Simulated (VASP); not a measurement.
# MoW (C2/m) in VASP: further runs

Runs on MoW. Level: PBEsol. Tasks: single point.

Everything below comes from runs of VASP 6.6.1. Logs are shortened: lines on timing, memory, paths and dates and some standing lists are left out, and cuts for length are marked.

### 1 The cell of the first run

The structure is monoclinic, space group C2/m (No. 12). The conventional cell has a = 4.851 Å, b = 2.801 Å, c = 18.622 Å, α = 90.00°, β = 94.21°, γ = 90.00°. Mo (site symmetry m) has 9 Mo at 2.60 to 2.95 Å and 3 W at 2.61 to 2.97 Å within 3.4 Å. Mo (site symmetry m) has 13 Mo at 2.60 to 3.37 Å within 3.4 Å. Within 3.4 Å of W (site symmetry m) lie 3 Mo at 2.61 to 2.97 Å and 9 W at 2.66 to 2.98 Å. W (site symmetry m) has 12 W at 2.65 to 2.98 Å within 3.5 Å.

### 2 Single point, PBEsol

Input file INCAR:

```
SYSTEM = MoW
PREC = Accurate
ENCUT = 520
EDIFF = 1E-7
ISMEAR = 0
SIGMA = 0.1
LREAL = .False.
LASPH = .True.
NELM = 100
ALGO = Normal
ISIF = 2
LWAVE = .False.
LCHARG = .False.
GGA = PS
NBANDS = 66
```

Input file KPOINTS:

```
Automatic mesh
0
Gamma
  12 12 2
  0 0 0
```

Input file POSCAR:

```
MoW
1.0
    2.8005980194     -0.0000617217     -0.0244704816
   -1.4003524623      2.4254816132      0.0000000000
    9.7473809369      5.6276530078     18.4594846092
Mo W
4 4
Direct
    0.5029200502      0.2514600251      0.0262725585
    0.4405369464      0.2202684732      0.1500005877
    0.8934271636      0.4467135818      0.2737892749
    0.8310440598      0.4155220299      0.3975173041
    0.7609454829      0.3804727414      0.5222272112
    0.6999931188      0.3499965594      0.6487019784
    0.6339709912      0.3169854956      0.7750878842
    0.5730186271      0.2865093136      0.9015626514
```

Potentials or basis: VASP PAW PBE potentials, release 64 (Mo_sv, W_sv).

The run is started by

```bash
> cat potpaw_PBE.64/Mo_sv/POTCAR potpaw_PBE.64/W_sv/POTCAR > POTCAR
> mpirun -np 1 vasp_std > vasp.out
```

OUTCAR:

```text
SYSTEM = MoW
   PREC = Accurate
   ENCUT = 520
   EDIFF = 1E-7
   ISMEAR = 0
   LREAL = .False.
   LASPH = .True.
   NELM = 100
   ISIF = 2
   GGA = PS

 ion  position               nearest neighbor table
   1  0.503  0.251  0.026-   2 2.60   8 2.61   2 2.95   2 2.95   8 2.97   8 2.97
   2  0.441  0.220  0.150-   1 2.60   3 2.69   3 2.69   1 2.95   1 2.95   3 3.37
   3  0.893  0.447  0.274-   4 2.60   2 2.69   2 2.69   4 2.95   4 2.95   2 3.37
   4  0.831  0.416  0.398-   3 2.60   5 2.61   3 2.95   3 2.95   5 2.97   5 2.97
   5  0.761  0.380  0.522-   4 2.61   6 2.66   4 2.97   4 2.97   6 2.98   6 2.98
   6  0.700  0.350  0.649-   7 2.65   5 2.66   5 2.98   5 2.98   7 2.98   7 2.98
   7  0.634  0.317  0.775-   6 2.65   8 2.66   8 2.98   8 2.98   6 2.98   6 2.98
   8  0.573  0.287  0.902-   1 2.61   7 2.66   1 2.97   1 2.97   7 2.98   7 2.98

  LATTYP: Found a base centered monoclinic cell.
 ALAT       =     4.8509632264
 B/A-ratio  =     0.5773502692
 C/A-ratio  =     3.8388888275
 COS(beta)  =    -0.0733835189

  Lattice vectors:

 A1 = (  -2.8005980194,   0.0000617217,   0.0244704816)
 A2 = (  -1.4002455571,  -2.4254198915,   0.0244704816)
 A3 = (   1.3456937839,   0.7769366682,  18.5573665356)

Analysis of symmetry for initial positions (statically):
=====================================================================
 Subroutine PRICEL returns:
 Original cell was already a primitive cell.

 Routine SETGRP: Setting up the symmetry group for a
 base centered monoclinic supercell.

 Subroutine GETGRP returns: Found  4 space group operations
 (whereof  2 operations were pure point group operations)
 out of a pool of  4 trial point group operations.

The static configuration has the point symmetry C_1h.
 The point group associated with its full space group is C_2h.

Analysis of symmetry for dynamics (positions and initial velocities):
=====================================================================
 Subroutine PRICEL returns:
 Original cell was already a primitive cell.

 Routine SETGRP: Setting up the symmetry group for a
 base centered monoclinic supercell.

 Subroutine GETGRP returns: Found  4 space group operations
 (whereof  2 operations were pure point group operations)
 out of a pool of  4 trial point group operations.

The dynamic configuration has the point symmetry C_1h.
 The point group associated with its full space group is C_2h.

 Subroutine INISYM returns: Found  4 space group operations
 (whereof  2 operations are pure point group operations),
 and found     1 'primitive' translations

----------------------------------------------------------------------------------------

                                     Primitive cell

  volume of cell :     126.1614

  direct lattice vectors                    reciprocal lattice vectors
     2.800598019 -0.000061722 -0.024470482     0.354887928  0.204894641 -0.249860918
    -1.400352462  2.425481613  0.000000000    -0.001082519  0.411664259 -0.124930459
     9.747380937  5.627653008 18.459484609     0.000470451  0.000271615  0.053841470

  length of vectors
     2.800704925  2.800704925 21.620233244     0.479955971  0.430204898  0.053844210

  position of ions in fractional coordinates (direct lattice)
     0.502920050  0.251460025  0.026272558
     0.440536946  0.220268473  0.150000588
     0.893427164  0.446713582  0.273789275
     0.831044060  0.415522030  0.397517304
     0.760945483  0.380472741  0.522227211
     0.699993119  0.349996559  0.648701978
     0.633970991  0.316985496  0.775087884
     0.573018627  0.286509314  0.901562651

  ion indices of the primitive-cell ions
   primitive index   ion index
                 1           1
                 2           2
                 3           3
                 4           4
                 5           5
                 6           6
                 7           7
                 8           8

----------------------------------------------------------------------------------------

 KPOINTS: Automatic mesh

Automatic generation of k-mesh.
 Grid dimensions read from file:
 generate k-points for:   12   12    2

 Generating k-lattice:

  Cartesian coordinates                     Fractional coordinates (reciprocal lattice)
     0.029573994  0.017074553 -0.020821743     0.083333333  0.000000000  0.000000000
    -0.000090210  0.034305355 -0.010410872    -0.000000000  0.083333333  0.000000000
     0.000235225  0.000135807  0.026920735     0.000000000 -0.000000000  0.500000000

  Length of vectors
     0.039996331  0.035850408  0.026922105

  Shift w.r.t. Gamma in fractional coordinates (k-lattice)
     0.000000000  0.000000000  0.000000000

 Subroutine IBZKPT returns following result:
 ===========================================

 Found     86 irreducible k-points:

 Following reciprocal coordinates:
            Coordinates               Weight
  0.000000  0.000000  0.000000      1.000000
  0.083333 -0.000000  0.000000      2.000000
  0.166667 -0.000000  0.000000      2.000000
  0.250000 -0.000000  0.000000      2.000000
  0.333333 -0.000000  0.000000      2.000000
  0.416667 -0.000000  0.000000      2.000000
[... 16 lines left out ...]
  0.166667  0.250000  0.000000      4.000000
  0.250000  0.250000 -0.000000      4.000000
 [... further k-points ...]
   k-points           NKPTS =     86   k-points in BZ     NKDIM =     86   number of bands    NBANDS=     66
   number of dos      NEDOS =    301   number of ions     NIONS =      8
   total plane-waves  NPLWV =  93312
   dimension x,y,z NGX =    24 NGY =   24 NGZ =  162
   dimension x,y,z NGXF=    48 NGYF=   48 NGZF=  324
   ions per type =               4   4
   NGX,Y,Z   is equivalent  to a cutoff of  14.25, 14.25, 12.46 a.u.
   NGXF,Y,Z  is equivalent  to a cutoff of  28.49, 28.49, 24.91 a.u.
 SYSTEM =  MoW
   PREC   = accura    normal or accurate (medium, high low for compatibility)
   ISTART =      0    job   : 0-new  1-cont  2-samecut
   ICHARG =      2    charge: 1-file 2-atom 10-const
   ISPIN  =      1    spin polarized calculation?
   LNONCOLLINEAR =      F non collinear calculations
   LSORBIT =      F    spin-orbit coupling
   LASPH  =      T    aspherical Exc in radial PAW
   ENCUT  =  520.0 eV  38.22 Ry    6.18 a.u.   5.21  5.21 40.20*2*pi/ulx,y,z
   NELM   =    100;   NELMIN=  2; NELMDL= -5     # of ELM steps
   EDIFF  = 0.1E-06   stopping-criterion for ELM
   LREAL  =      F    real-space projection
   EDIFFG = 0.1E-05   stopping-criterion for IOM
   NSW    =      0    number of steps for IOM
   IBRION =     -1    ionic relax: 0-MD 1-quasi-New 2-CG
   NFREE  =      0    steps in history (QN), initial steepest desc. (CG)
   ISIF   =      2    stress and relaxation
   ISYM   =      2    0-nonsym 1-usesym 2-fastsym
   POTIM  = 0.5000    time-step for ionic-motion
   TEBEG  =    0.0;   TEEND  =   0.0 temperature during run
   PSTRESS=    0.0 pullay stress
   NELECT =     112.0000    total number of electrons
   NUPDOWN=      -1.0000    fix difference up-down
   EMIN   =  10.00;   EMAX   =-10.00  energy-range for DOS
   EFERMI =   0.00;   METHOD = LEGACY
   ISMEAR =     0;   SIGMA  =   0.10  broadening in eV -4-tet -1-fermi 0-gaus
   EFERMI_NEDOS =   21; number of points for ismear=-14 and -15
   IALGO  =     38    algorithm
   IMIX   =      4    mixing-type and parameters
     AMIX     =   0.40;   BMIX     =  1.00
     AMIX_MAG =   1.60;   BMIX_MAG =  1.00
  volume/ion in A,a.u.               =      15.77       106.42
  Fermi-wavevector in a.u.,A,eV,Ry     =   1.573398  2.973292 33.682349  2.475583
  Thomas-Fermi vector in A             =   2.674689
   LORBIT       =      0    0 simple, 1 ext, 2 COOP (PROOUT), +10 PAW based schemes
   GGA     = PS    functional components
   LHFCALC =     F    Hartree Fock is set to
   AEXX    =    0.0000 exact exchange contribution
   IVDW    =     0    specifies the selected vdW correction
   LEPSILON=     F    determine dielectric tensor
   LRPA    =     F    only Hartree local field effects (RPA)
 non-spin polarized calculation
 Gauss-broadening in eV      SIGMA  =   0.10
  energy-cutoff  :      520.00
  volume of cell :      126.16
 maximum number of plane-waves:      3428
 NGX is ok and might be reduce to    24
   NGX = 11   NGY = 11   NGZ = 81

 number of electron     111.9999999 magnetization

 Free energy of the ion-electron system (eV)
  ---------------------------------------------------
  ext. energy  EPLUGINS =         0.00000000
  ---------------------------------------------------
  free energy    TOTEN  =       -99.11232550 eV

  energy without entropy =      -99.07784586  energy(sigma->0) =      -99.09508568

 E-fermi :  11.5995     XC(G=0): -13.6164

 val. band max:       11.5919467097   @ k =   0.0833   0.2500   0.5000
 cond. band min:      11.6047157291   @ k =  -0.0000   0.2500   0.0000
 fundamental gap:      0.0127690193
 Fermi energy:        11.5995213626

 k-point     1 :       0.0000    0.0000    0.0000
  band No.  band energies     occupation
      1     -62.2286      2.00000
      2     -62.1983      2.00000
      3     -62.1595      2.00000
      4     -62.1257      2.00000
      5     -49.2479      2.00000
      6     -49.1717      2.00000
[... 58 lines left out ...]
     65      12.5604      0.00000
     66      12.5934      0.00000

 k-point     2 :       0.0833   -0.0000    0.0000
  band No.  band energies     occupation
      1     -62.2211      2.00000
      2     -62.1917      2.00000
      3     -62.1541      2.00000
      4     -62.1212      2.00000
      5     -49.2344      2.00000
      6     -49.1587      2.00000
[... 58 lines left out ...]
     65      12.4202      0.00000
     66      12.5376      0.00000

 k-point     3 :       0.1667   -0.0000    0.0000
  band No.  band energies     occupation
      1     -62.2003      2.00000
      2     -62.1735      2.00000
      3     -62.1393      2.00000
      4     -62.1091      2.00000
      5     -49.1973      2.00000
      6     -49.1227      2.00000
[... 1438 lines left out ...]
     65      13.6156      0.00000
     66      13.6554      0.00000

 k-point    24 :       0.2500    0.2500   -0.0000
  band No.  band energies     occupation
      1     -62.1148      2.00000
      2     -62.0988      2.00000
      3     -62.0783      2.00000
      4     -62.0591      2.00000
      5     -49.0290      2.00000
      6     -48.9787      2.00000
[... 58 lines left out ...]
     65      13.8192      0.00000
     66      14.4177      0.00000

 [... further k-points ...]

------------------------ aborting loop because EDIFF is reached ----------------------------------------

  FORCE on cell =-STRESS in cart. coord.  units (eV):
  Direction    XX          YY          ZZ          XY          YZ          ZX
  --------------------------------------------------------------------------------------
  -------------------------------------------------------------------------------------
  Total        1.7218557      2.3779051      0.6014743     -0.5681554      0.0488404      0.0845935
  in kB       21.8665871     30.1980408      7.6383814     -7.2152505      0.6202458      1.0742896
  external PRESSURE =      19.9010031 kB  Pullay stress =       0.0000000 kB

 VOLUME and BASIS-vectors are now :
 -----------------------------------------------------------------------------
  energy-cutoff  :      520.00
  volume of cell :      126.16
      direct lattice vectors                 reciprocal lattice vectors
     2.800598019 -0.000061722 -0.024470482     0.354887928  0.204894641 -0.249860918
    -1.400352462  2.425481613  0.000000000    -0.001082519  0.411664259 -0.124930459
     9.747380937  5.627653008 18.459484609     0.000470451  0.000271615  0.053841470

 POSITION                                       TOTAL-FORCE (eV/Angst)
 -----------------------------------------------------------------------------------
      1.31243      0.75773      0.47267         0.006314      0.003645      0.022415
      2.38743      1.37838      2.75815         0.003811      0.002200     -0.003607
      4.54530      2.62423      5.03215        -0.003811     -0.002200      0.003607
      5.62030      3.24488      7.31763        -0.006314     -0.003645     -0.022415
      6.68865      3.86170      9.62142         0.005565      0.003213      0.014849
      7.79343      4.49954     11.95758         0.001642      0.000948     -0.006429
      8.88668      5.13073     14.29221        -0.001642     -0.000948      0.006429
      9.99146      5.76857     16.62836        -0.005565     -0.003213     -0.014849
 -----------------------------------------------------------------------------------
    total drift:                                0.000005      0.000003     -0.000047

  FREE ENERGIE OF THE ION-ELECTRON SYSTEM (eV)
  ---------------------------------------------------
  free  energy   TOTEN  =       -99.1123254974 eV

  energy  without entropy=      -99.0778458599  energy(sigma->0) =      -99.09508568
```

Run time: 21 min. Hardware: 1 thread of Intel Xeon Platinum 8488C (Sapphire Rapids), shared host; peak memory 0.65 GiB.

Results:

* Free energy: -99.1123 eV
* Pressure: 2.0 GPa
* Largest force: 0.024 eV/Å
* Band gap on the k mesh: zero (bands 56 and 57 overlap by 1.31 eV)

Forces on the atoms (eV/Å):
```
Mo   0.006  0.004  0.022
Mo   0.004  0.002 -0.004
Mo  -0.004 -0.002  0.004
Mo  -0.006 -0.004 -0.022
W    0.006  0.003  0.015
W    0.002  0.001 -0.006
W   -0.002 -0.001  0.006
W   -0.006 -0.003 -0.015
```

Stress tensor (GPa, compression positive):
```
 2.19 -0.72  0.11
-0.72  3.02  0.06
 0.11  0.06  0.76
```

Caveat: the PAW data sets were made with another functional, which shifts forces and pressure a little; spin-orbit coupling is left out, which moves the levels of the heavy elements.

### 3 Single point, PBEsol

Input file INCAR:

```
SYSTEM = MoW
PREC     = Accurate       ! precision mode
ENCUT    = 520            ! plane-wave cutoff, eV
EDIFF    = 1E-6           ! SCF threshold, eV
ISMEAR   = 0              ! smearing method
SIGMA    = 0.1            ! smearing width, eV
LREAL    = .FALSE.        ! projectors in reciprocal space
LASPH    = .TRUE.         ! aspherical terms in the spheres
NELM     = 100            ! most SCF steps
ALGO     = Normal         ! electronic algorithm
ISIF     = 2              ! what is computed and relaxed
LWAVE    = .FALSE.        ! write WAVECAR
LCHARG   = .TRUE.         ! write CHGCAR
GGA      = PS             ! functional
LELF     = .TRUE.         ! ELF
LVHAR    = .TRUE.       
NBANDS   = 66             ! bands
```

Input file KPOINTS:

```
regular mesh
0
G
  12 12 2
  0 0 0
```

Input file POSCAR:

```
MoW
1.0
    2.8007049246      0.0000000000      0.0000000000
   -1.4003524623      2.4254816132      0.0000000000
    9.9099407353      5.7215069512     18.5476309823
Mo W
4 4
Direct
    0.5394851510      0.2697425755      0.0269576207
    0.6244830870      0.3122415435      0.1502491611
    0.7094810230      0.3547405115      0.2735407015
    0.7944789590      0.3972394795      0.3968322419
    0.7944789590      0.3972394795      0.5218322419
    0.7094810230      0.3547405115      0.6485407015
    0.6244830870      0.3122415435      0.7752491611
    0.5394851510      0.2697425755      0.9019576207
```

Potentials or basis: VASP PAW PBE potentials, release 64 (Mo_sv, W_sv).

The run is started by

```bash
> cat potpaw_PBE.64/Mo_sv/POTCAR potpaw_PBE.64/W_sv/POTCAR > POTCAR
> mpirun -np 1 vasp_std > vasp.out
```

It took 19 min on 1 thread of Intel Xeon Platinum 8488C (Sapphire Rapids), shared host; peak memory 0.65 GiB.

It converged, with:

* Free energy: -98.9112 eV
* Pressure: 1.6 GPa
* Largest force: 0.281 eV/Å
* Band gap on the k mesh: zero (bands 56 and 57 overlap by 1.54 eV)

Forces on the atoms (eV/Å):
```
Mo  -0.143 -0.082  0.092
Mo  -0.070 -0.041  0.143
Mo   0.070  0.041 -0.143
Mo   0.143  0.082 -0.092
W   -0.200 -0.116  0.159
W   -0.013 -0.007 -0.069
W    0.013  0.007  0.069
W    0.200  0.116 -0.159
```

Stress tensor (GPa, compression positive):
```
 2.56  0.73 -1.49
 0.73  1.72 -0.86
-1.49 -0.86  0.37
```

Levels at points of the mesh, in eV from the Fermi level:
```tsv
k point	band 52	band 53	band 54	band 55	band 56	band 57	band 58	band 59	band 60	band 61
(0.00, 0.00, 0.00)	-0.65	-0.54	-0.51	-0.51	-0.45	-0.36	-0.30	-0.28	-0.24	-0.18
(0.50, 0.00, 0.00)	-0.24	-0.22	0.40	0.42	0.70	0.98	1.28	1.29	1.67	3.15
(0.00, 0.50, 0.00)	-0.38	-0.22	0.05	0.65	1.13	1.20	1.37	1.65	1.67	3.24
(0.00, 0.00, 0.50)	-0.65	-0.55	-0.49	-0.48	-0.43	-0.41	-0.34	-0.31	-0.29	-0.03
(0.50, 0.00, 0.50)	-0.56	-0.23	-0.23	0.35	0.49	1.20	1.36	1.74	2.23	2.38
(0.00, 0.50, 0.50)	-0.02	0.27	0.33	0.35	0.58	0.68	1.14	2.19	2.31	2.99
```

Caveat: the PAW data sets were made with another functional, which shifts forces and pressure a little; spin-orbit coupling is left out, which moves the levels of the heavy elements.
